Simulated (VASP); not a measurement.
# NbB2 (P6/mmm) in VASP: notebook

Runs on NbB2. Level: PBEsol. Tasks: relaxation of cell and atoms.

Everything below comes from runs of VASP 6.6.1. Logs are shortened: lines on timing, memory, paths and dates and some standing lists are left out, and cuts for length are marked.

## Step 1: The cell of the first run

The structure is hexagonal, space group P6/mmm (No. 191). The conventional cell has a = 3.057 Å, b = 3.057 Å, c = 3.249 Å, α = 90.00°, β = 90.00°, γ = 120.00°. Within 3.3 Å of Nb (site symmetry 6/mmm) lie 12 B at 2.40 Å and 8 Nb at 3.06 to 3.25 Å. B (site symmetry -6m2) has 3 B at 1.77 Å within 2.3 Å.

## Step 2: Relaxation of cell and atoms, PBEsol, target pressure 12 GPa, at which the enthalpy is minimised

Input file INCAR:

```
SYSTEM = NbB2
PREC     = Accurate       ! precision mode
ENCUT    = 600            ! plane-wave cutoff, eV
EDIFF    = 1E-6           ! SCF threshold, eV
ISMEAR   = 0              ! smearing method
SIGMA    = 0.1            ! smearing width, eV
LREAL    = .FALSE.        ! projectors in reciprocal space
LASPH    = .TRUE.         ! aspherical terms in the spheres
NELM     = 80             ! most SCF steps
ALGO     = Normal         ! electronic algorithm
ISIF     = 3              ! what is computed and relaxed
LWAVE    = .FALSE.        ! write WAVECAR
LCHARG   = .FALSE.        ! write CHGCAR
GGA      = PS             ! functional
IBRION   = 2              ! ionic algorithm
NSW      = 70             ! ionic steps
EDIFFG   = -0.008         ! ionic threshold
PSTRESS  = 120.0
```

Input file KPOINTS:

```
Automatic mesh
0
G
  15 15 12
  0 0 0
```

Input file POSCAR:

```
NbB2
1.0
    3.0571640359      0.0000000000      0.0000000000
   -1.5285820179      2.6475817186      0.0000000000
    0.0000000000      0.0000000000      3.2485305704
Nb B
1 2
Direct
    0.0000000000      0.0000000000      0.0000000000
    0.3333333333      0.6666666667      0.5000000000
    0.6666666667      0.3333333333      0.5000000000
```

Potentials or basis: VASP PAW PBE potentials, release 64 (Nb_sv, B).

The run is started by

```console
$ cat potpaw_PBE.64/Nb_sv/POTCAR potpaw_PBE.64/B/POTCAR > POTCAR
$ mpirun -np 1 vasp_std > vasp.out
```

OUTCAR:

```text
SYSTEM = NbB2
   PREC = Accurate
   ENCUT = 600
   EDIFF = 1E-6
   ISMEAR = 0
   LREAL = .FALSE.
   LASPH = .TRUE.
   NELM = 80
   ISIF = 3
   GGA = PS
   IBRION = 2
   NSW = 70
   EDIFFG = -0.008
   PSTRESS = 120.0

 ion  position               nearest neighbor table
   1  0.000  0.000  0.000-   2 2.40   3 2.40   2 2.40   3 2.40   2 2.40   2 2.40   3 2.40   3 2.40
                             3 2.40   3 2.40   2 2.40   2 2.40
   2  0.333  0.667  0.500-   3 1.77   3 1.77   3 1.77   1 2.40   1 2.40   1 2.40   1 2.40   1 2.40
                             1 2.40
   3  0.667  0.333  0.500-   2 1.77   2 1.77   2 1.77   1 2.40   1 2.40   1 2.40   1 2.40   1 2.40
                             1 2.40

  LATTYP: Found a hexagonal cell.
 ALAT       =     3.0571640359
 C/A-ratio  =     1.0625960963

  Lattice vectors:

 A1 = (   3.0571640359,   0.0000000000,   0.0000000000)
 A2 = (  -1.5285820179,   2.6475817186,   0.0000000000)
 A3 = (   0.0000000000,   0.0000000000,   3.2485305704)

Analysis of symmetry for initial positions (statically):
=====================================================================
 Subroutine PRICEL returns:
 Original cell was already a primitive cell.

 Routine SETGRP: Setting up the symmetry group for a
 hexagonal supercell.

 Subroutine GETGRP returns: Found 24 space group operations
 (whereof 24 operations were pure point group operations)
 out of a pool of 24 trial point group operations.

The static configuration has the point symmetry D_6h.

Analysis of symmetry for dynamics (positions and initial velocities):
=====================================================================
 Subroutine PRICEL returns:
 Original cell was already a primitive cell.

 Routine SETGRP: Setting up the symmetry group for a
 hexagonal supercell.

 Subroutine GETGRP returns: Found 24 space group operations
 (whereof 24 operations were pure point group operations)
 out of a pool of 24 trial point group operations.

The dynamic configuration has the point symmetry D_6h.

 Subroutine INISYM returns: Found 24 space group operations
 (whereof 24 operations are pure point group operations),
 and found     1 'primitive' translations

----------------------------------------------------------------------------------------

                                     Primitive cell

  volume of cell :      26.2939

  direct lattice vectors                    reciprocal lattice vectors
     3.057164036  0.000000000  0.000000000     0.327100538  0.188851583  0.000000000
    -1.528582018  2.647581719  0.000000000     0.000000000  0.377703167  0.000000000
     0.000000000  0.000000000  3.248530570     0.000000000  0.000000000  0.307831488

  length of vectors
     3.057164036  3.057164036  3.248530570     0.377703167  0.377703167  0.307831488

  position of ions in fractional coordinates (direct lattice)
     0.000000000  0.000000000  0.000000000
     0.333333333  0.666666667  0.500000000
     0.666666667  0.333333333  0.500000000

  ion indices of the primitive-cell ions
   primitive index   ion index
                 1           1
                 2           2
                 3           3

----------------------------------------------------------------------------------------

 KPOINTS: Automatic mesh

Automatic generation of k-mesh.
 Grid dimensions read from file:
 generate k-points for:   15   15   12

 Generating k-lattice:

  Cartesian coordinates                     Fractional coordinates (reciprocal lattice)
     0.021806703  0.012590106  0.000000000     0.066666667  0.000000000  0.000000000
     0.000000000  0.025180211  0.000000000     0.000000000  0.066666667  0.000000000
     0.000000000  0.000000000  0.025652624     0.000000000  0.000000000  0.083333333

  Length of vectors
     0.025180211  0.025180211  0.025652624

[... 73 lines left out ...]
     AMIX_MAG =   1.60;   BMIX_MAG =  1.00
  volume/ion in A,a.u.               =       8.76        59.15
  Fermi-wavevector in a.u.,A,eV,Ry     =   1.469065  2.776130 29.363440  2.158152
  Thomas-Fermi vector in A             =   2.584487
   LORBIT       =      0    0 simple, 1 ext, 2 COOP (PROOUT), +10 PAW based schemes
   GGA     = PS    functional components
   LHFCALC =     F    Hartree Fock is set to
   AEXX    =    0.0000 exact exchange contribution
   IVDW    =     0    specifies the selected vdW correction
   LEPSILON=     F    determine dielectric tensor
   LRPA    =     F    only Hartree local field effects (RPA)
 conjugate gradient relaxation of ions
 non-spin polarized calculation
 Gauss-broadening in eV      SIGMA  =   0.10
  energy-cutoff  :      600.00
  volume of cell :       26.29
 maximum number of plane-waves:       900
   NGX = 13   NGY = 13   NGZ = 13

--------------------------------------- Ionic step        1  -------------------------------------------

 number of electron      19.0000000 magnetization

 Free energy of the ion-electron system (eV)
  ---------------------------------------------------
  ext. energy  EPLUGINS =         0.00000000
  ---------------------------------------------------
  free energy    TOTEN  =       -27.37356968 eV

  energy without entropy =      -27.36927341  energy(sigma->0) =      -27.37142155

------------------------ aborting loop because EDIFF is reached ----------------------------------------

  FORCE on cell =-STRESS in cart. coord.  units (eV):
  Direction    XX          YY          ZZ          XY          YZ          ZX
  --------------------------------------------------------------------------------------
  -------------------------------------------------------------------------------------
  Total        2.0169448      2.0169448      1.8683502      0.0000000     -0.0000000      0.0000000
  in kB      122.8993301    122.8993301    113.8449574      0.0000000     -0.0000000      0.0000000
  external PRESSURE =      -0.1187942 kB  Pullay stress =     120.0000000 kB

 VOLUME and BASIS-vectors are now :
 -----------------------------------------------------------------------------
  energy-cutoff  :      600.00
  volume of cell :       26.29
      direct lattice vectors                 reciprocal lattice vectors
     3.057164036  0.000000000  0.000000000     0.327100538  0.188851583  0.000000000
    -1.528582018  2.647581719  0.000000000     0.000000000  0.377703167  0.000000000
     0.000000000  0.000000000  3.248530570     0.000000000  0.000000000  0.307831488

 POSITION                                       TOTAL-FORCE (eV/Angst)
 -----------------------------------------------------------------------------------
      0.00000      0.00000      0.00000        -0.000000      0.000000      0.000000
     -0.00000      1.76505      1.62427         0.000000     -0.000000     -0.000000
      1.52858      0.88253      1.62427        -0.000000      0.000000      0.000000
 -----------------------------------------------------------------------------------
    total drift:                               -0.000000      0.000000      0.000000

  FREE ENERGIE OF THE ION-ELECTRON SYSTEM (eV)
  ---------------------------------------------------
  free  energy   TOTEN  =       -27.3735696803 eV

  energy  without entropy=      -27.3692734150  energy(sigma->0) =      -27.37142155

  enthalpy is  TOTEN    =       -25.4042068477 eV   P V=        1.9693628327

--------------------------------------- Ionic step        2  -------------------------------------------

 number of electron      19.0000000 magnetization

 Free energy of the ion-electron system (eV)
  ---------------------------------------------------
  ext. energy  EPLUGINS =         0.00000000
  ---------------------------------------------------
  free energy    TOTEN  =       -27.37351202 eV

  energy without entropy =      -27.36906031  energy(sigma->0) =      -27.37128616

 E-fermi :  13.1819     XC(G=0): -13.4253

 val. band max:       13.1804595800   @ k =   0.3333   0.0667   0.1667
 cond. band min:      13.1902779432   @ k =   0.3333   0.3333   0.0000
 fundamental gap:      0.0098183631
 Fermi energy:        13.1819058632

 k-point     1 :       0.0000    0.0000    0.0000
  band No.  band energies     occupation
      1     -42.4248      2.00000
      2     -18.6483      2.00000
      3     -18.1596      2.00000
      4     -18.1596      2.00000
      5      -1.4307      2.00000
      6       8.5723      2.00000
      7       8.5723      2.00000
      8       8.6258      2.00000
      9      10.0393      2.00000
     10      14.5321      0.00000
     11      14.5321      0.00000
     12      16.5735      0.00000
     13      16.5735      0.00000
[... 354 lines left out ...]
  band No.  band energies     occupation
      1     -42.3085      2.00000
      2     -18.9292      2.00000
      3     -18.5577      2.00000
      4     -18.4827      2.00000
      5       3.0187      2.00000
      6       3.4884      2.00000
      7       5.9376      2.00000
      8       8.2973      2.00000
      9      10.7316      2.00000
     10      11.2848      2.00000
     11      14.2350      0.00000
     12      15.4331      0.00000
     13      18.6757      0.00000

 [... further k-points ...]

------------------------ aborting loop because EDIFF is reached ----------------------------------------

  FORCE on cell =-STRESS in cart. coord.  units (eV):
  Direction    XX          YY          ZZ          XY          YZ          ZX
  --------------------------------------------------------------------------------------
  -------------------------------------------------------------------------------------
  Total        1.9702981      1.9702981      1.9507982      0.0000000     -0.0000000      0.0000000
  in kB      120.0685081    120.0685081    118.8802026      0.0000000     -0.0000000      0.0000000
  external PRESSURE =      -0.3275937 kB  Pullay stress =     120.0000000 kB

 VOLUME and BASIS-vectors are now :
 -----------------------------------------------------------------------------
  energy-cutoff  :      600.00
  volume of cell :       26.29
      direct lattice vectors                 reciprocal lattice vectors
     3.059503255  0.000000000  0.000000000     0.326850445  0.188707192  0.000000000
    -1.529751627  2.649607541  0.000000000    -0.000000000  0.377414385  0.000000000
     0.000000000 -0.000000000  3.243253748     0.000000000 -0.000000000  0.308332335

 POSITION                                       TOTAL-FORCE (eV/Angst)
 -----------------------------------------------------------------------------------
      3.05950      0.00000      0.00000        -0.000000      0.000000      0.000000
     -0.00000      1.76641      1.62163        -0.000000     -0.000000      0.000000
      1.52975      0.88320      1.62163         0.000000      0.000000     -0.000000
 -----------------------------------------------------------------------------------
    total drift:                                0.000000      0.000000     -0.000000

  FREE ENERGIE OF THE ION-ELECTRON SYSTEM (eV)
  ---------------------------------------------------
  free  energy   TOTEN  =       -27.3735120163 eV

  energy  without entropy=      -27.3690603124  energy(sigma->0) =      -27.37128616

  enthalpy is  TOTEN    =       -25.4043381516 eV   P V=        1.9691738646

 reached required accuracy - stopping structural energy minimisation
```

It took 2.6 min on 1 thread of AMD EPYC 7R43 (Zen 3), shared host; peak memory 0.18 GiB.

Results:

```yaml
Free_energy: -27.3735 eV
Energy_change_on_relaxing_the_run_minimises_the_enthalpy: +0.0 meV/atom
Ionic_steps: 2
Pressure_after_relaxing: 12.0 GPa
Band_gap_on_the_k_mesh: zero (an odd number of electrons rules out a gap without spin polarisation)
```

Final structure:
```
Nb B
1.0
     3.05950    0.00000    0.00000
    -1.52975    2.64961    0.00000
     0.00000    0.00000    3.24325
Nb B
1 2
Direct
  0.00000 0.00000 0.00000
  0.33333 0.66667 0.50000
  0.66667 0.33333 0.50000
```

Caveat: the cell is relaxed towards a set pressure, so the run minimises the enthalpy, not the energy; the PAW data sets were made with another functional, which shifts forces and pressure a little; an odd number of electrons without spin polarisation forces a metal; a magnetic or distorted state may lie lower.

(Part 1 of 2 ends here.)

The gap in the log of VASP goes by the Fermi energy; the results here count the filled bands.